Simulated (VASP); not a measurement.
# TlCl: optical spectrum, part 3 of 3

What does the band structure of TlCl give for its optical response? The cell is of the CsCl type, one of the forms listed for this formula. The start is a cell from a database of measured crystal structures.

VASP 6.6.1, plane waves and PAW; the level of theory is named at each step.

So far, gap on the k-mesh (eV): step 2 (ground state) 2.08; step 3 (spectrum) 2.37. Also mean electronic dielectric tensor with local fields: step 4 (static response with local fields) 5.31.

The database entry behind the starting cell differs from later determinations by our own check (0.1 to 0.3 % short, probably kX units), so it need not match the best structure at ambient conditions.

### Step 5. Spectrum at PBE+SOC

This step: PBE, spin-orbit coupling; plane waves and PAW (Tl_d, Cl) (VASP 6.6.1).

The spectrum is made again with PBE and spin-orbit coupling, on a coarser mesh.

Input file INCAR:

```
SYSTEM = TlCl
PREC = Accurate
ENCUT = 400
EDIFF = 1E-07
NELM = 100
ISMEAR = 0
SIGMA = 0.05
LREAL = .FALSE.
ALGO = Normal
GGA = PE
LNONCOLLINEAR = .TRUE.
MAGMOM = 0 0 0 0 0 0
NBANDS = 72
GGA_COMPAT = .FALSE.
LASPH = .TRUE.
LSORBIT = .TRUE.
LWAVE = .FALSE.
LCHARG = .FALSE.
KPAR = 4
LOPTICS = .TRUE.
NEDOS = 2000
CSHIFT = 0.1
```

Input file POSCAR:

```
TlCl
1.0
    3.8340000000      0.0000000000      0.0000000000
    0.0000000000      3.8340000000      0.0000000000
    0.0000000000      0.0000000000      3.8340000000
Tl Cl
1 1
Direct
    0.0000000000      0.0000000000      0.0000000000
    0.5000000000      0.5000000000      0.5000000000
```

Input file KPOINTS:

```
Automatic mesh
0
Gamma
7 7 7
0 0 0
```

PAW data sets: Tl_d and Cl (PBE family, release 64).

Launch:

```
$ mpirun -np 4 vasp_ncl
```

Log:

```text
[... set-up lines as in an earlier step ...]
 entering main loop
       N       E                     dE             d eps       ncg     rms          rms(c)
DAV:   1     0.128400105301E+03    0.12840E+03   -0.69063E+03  2896   0.403E+02
DAV:   2     0.161634634958E+00   -0.12824E+03   -0.11951E+03  3384   0.152E+02
DAV:   3    -0.653441543521E+01   -0.66961E+01   -0.66163E+01  3448   0.316E+01
DAV:   4    -0.658096547538E+01   -0.46550E-01   -0.46536E-01  3312   0.273E+00
DAV:   5    -0.658156979247E+01   -0.60432E-03   -0.60430E-03  3304   0.307E-01    0.352E+00
DAV:   6    -0.621031025653E+01    0.37126E+00   -0.18137E-01  3240   0.204E+00    0.225E+00
DAV:   7    -0.618584802158E+01    0.24462E-01   -0.60528E-02  3472   0.812E-01    0.141E+00
DAV:   8    -0.618408849953E+01    0.17595E-02   -0.93646E-03  3248   0.318E-01    0.649E-01
DAV:   9    -0.618419703729E+01   -0.10854E-03   -0.74898E-04  3432   0.110E-01    0.183E-01
DAV:  10    -0.618415543234E+01    0.41605E-04   -0.14715E-04  3248   0.370E-02    0.846E-02
DAV:  11    -0.618425416842E+01   -0.98736E-04   -0.73104E-05  3176   0.336E-02    0.140E-02
DAV:  12    -0.618425403617E+01    0.13225E-06   -0.32376E-06  3376   0.628E-03    0.113E-02
DAV:  13    -0.618425387745E+01    0.15872E-06   -0.33876E-07  3240   0.171E-03    0.849E-03
DAV:  14    -0.618425363595E+01    0.24150E-06   -0.10990E-07  3272   0.110E-03    0.282E-03
DAV:  15    -0.618425352913E+01    0.10682E-06   -0.32157E-08  3032   0.670E-04    0.730E-04
DAV:  16    -0.618425354286E+01   -0.13730E-07   -0.15429E-09  1712   0.169E-04
   1 F= -.61842535E+01 E0= -.61842535E+01  d E =-.267318E-11  mag=    -0.0000     0.0000     0.0000
 optical routines
 imaginary and real dielectric function
 recalculating local potential from charge density
 direction            1
 direction            2
 direction            3
```

The job ended after 25 s (4 MPI ranks of Intel Xeon 6975P-C (Granite Rapids), shared host; peak memory 1.4 GiB; 96 s of CPU time).

Parts of OUTCAR (step 5):

```text
   k-points           NKPTS =     20   k-points in BZ     NKDIM =     20   number of bands    NBANDS=     72

   NELECT =      20.0000    total number of electrons

 E-fermi :   2.7479

 k-point     1 :       0.0000    0.0000    0.0000
  band No.  band energies     occupation
    ...
     16       1.0380      1.00000
     17       1.2273      1.00000
     18       1.2273      1.00000
     19       1.2273      1.00000
     20       1.2273      1.00000
     21       9.1476      0.00000
     22       9.1476      0.00000
     23      10.5590      0.00000
     24      10.5590      0.00000
     25      10.5590      0.00000
    ...

  Total        0.3717538      0.3717538      0.3717538     -0.0000000     -0.0000000      0.0000000
  in kB       10.5684112     10.5684112     10.5684112     -0.0000000     -0.0000000      0.0000000
  external PRESSURE =      10.5684112 kB  Pullay stress =       0.0000000 kB

  FREE ENERGIE OF THE ION-ELECTRON SYSTEM (eV)
  ---------------------------------------------------
  free  energy   TOTEN  =        -6.1842535429 eV

  energy  without entropy=       -6.1842535429  energy(sigma->0) =       -6.18425354

 plasma frequency squared (from intraband transitions) (eV^2)
  --------------------------------------------------------------------------------------
       0.000       0.000      -0.000
       0.000       0.000      -0.000
       0.000       0.000       0.000

 Spin-Orbit-Coupling matrix elements
 Ion:    1  E_soc:     -0.3594649
 Ion:    2  E_soc:     -0.0041048

[... 7 parts as in an earlier step ...]

[... 9 further parts left out ...]
```

LASPH is switched on together with spin-orbit coupling, so the change from the scalar run holds both. VASP adds spin-orbit coupling inside the spheres on scalar-relativistic partial waves, which describe the 6p1/2 states imperfectly, so such gaps can be off by a tenth of an eV or more.

This step gave:

- free energy (TOTEN): -6.184 eV
- Fermi energy: 2.748 eV
- pressure: 1.057 GPa
- gap on the k-mesh: 2.270 eV
- least direct gap on the k-mesh: 2.418 eV

On-site spin-orbit energy by atom:

```
atom  on-site spin-orbit energy (eV)
 Tl1                          -0.359
 Cl2                          -0.004
```

The imaginary dielectric function, xx has structure finer than the step of the table below, so its rows give means over 0.5 eV, whole bins alone (the curve runs from 0 to 25.0 eV). Peaks (eV: height): 3.06: 4.52, 4.56: 11.7, 5.86: 9.48, 7.14: 4.97, 8.07: 4.82, 10.56: 2.90.

Absorption under the direct gap is the tail of the CSHIFT broadening, and fine structure depends on the mesh. Table of imaginary dielectric function, xx by photon energy; means over each step:

photon energy (eV), imaginary dielectric function, xx and a bar:
```
      0.5        0.0 
      1.0        0.0 
      1.5        0.1 
      2.0        0.2 #
      2.5        0.9 ##
      3.0        2.7 #######
      3.5        3.3 #########
      4.0        4.4 ############
      4.5       10.9 ##############################
      5.0        7.7 #####################
      5.5        6.3 #################
      6.0        8.3 #######################
      6.5        4.2 ###########
      7.0        3.8 ##########
      7.5        3.7 ##########
      8.0        3.9 ###########
      8.5        2.5 #######
      9.0        1.5 ####
      9.5        1.8 #####
     10.0        2.3 ######
     10.5        2.5 #######
     11.0        2.1 ######
     11.5        1.4 ####
     12.0        1.3 ####
     12.5        1.3 ###
     13.0        1.8 #####
     13.5        1.5 ####
     14.0        1.6 ####
     14.5        1.9 #####
     15.0        1.4 ####
     15.5        1.4 ####
     16.0        1.3 ####
     16.5        1.2 ###
     17.0        0.9 ##
     17.5        0.7 ##
     18.0        0.8 ##
     18.5        0.7 ##
     19.0        0.6 ##
     19.5        0.4 #
     20.0        0.5 #
     20.5        0.5 #
     21.0        0.3 #
     21.5        0.3 #
     22.0        0.3 #
     22.5        0.4 #
     23.0        0.4 #
     23.5        0.4 #
     24.0        0.5 #
     24.5        0.4 #
```

Table of real dielectric function, xx by photon energy:

```
photon energy (eV)  real dielectric function, xx
               0.0                          5.92
               0.5                          5.98
               1.0                          6.14
               1.5                          6.46
               2.0                          7.10
               2.5                          7.35
               3.0                          9.47
               3.5                          8.47
               4.0                          9.48
               4.5                          7.19
               5.0                         0.298
               5.5                          3.45
               6.0                        -0.631
               6.5                         -1.07
               7.0                          1.31
               7.5                        -0.379
               8.0                         0.494
               8.5                        -0.563
               9.0                        -0.405
               9.5                         0.723
              10.0                         0.551
              10.5                         0.559
              11.0                        0.0658
              11.5                        -0.261
              12.0                         0.120
              12.5                         0.639
              13.0                         0.969
              13.5                         0.667
              14.0                         0.738
              14.5                         0.576
              15.0                        -0.240
              15.5                         0.176
              16.0                        -0.155
              16.5                       -0.0535
              17.0                       -0.0355
              17.5                        0.0543
              18.0                         0.113
              18.5                         0.203
              19.0                        0.0363
              19.5                         0.265
              20.0                         0.322
              20.5                         0.286
              21.0                         0.336
              21.5                         0.527
              22.0                         0.606
              22.5                         0.606
              23.0                         0.613
              23.5                         0.722
              24.0                         0.748
              24.5                         0.590
```

### Step 6. Summary of results

```json
{"PBE, independent particles": "eps xx at zero frequency 5.76, centre of weight of eps2 xx, over the range kept, at 8.69 eV, mesh 9×9×9", "PBE with spin-orbit coupling, independent particles": "eps xx at zero frequency 5.92, centre of weight of eps2 xx, over the range kept, at 8.62 eV, mesh 7×7×7", "PBE, with local fields": "eps 5.31, 5.31, 5.31"}
```

In words: Local fields, and the bands above those summed, take the mean static value from 5.76 to 5.31. Excitons and quasiparticle shifts are absent, so the onset can't be set against measurement and its shape can differ.

[Lines on the potential files, build, host, timing and source positions are cut from VASP's logs without a mark.]

[Logs are printed without paths, hosts, clocks, repeated set-up lines and the standing remarks that a program may print on its own settings, such as how far it seeks lower states.]

[Hosts, paths, dates, database ids (printed as entryN), source tags and the programs' standing remarks are cut or masked in the printed files.]
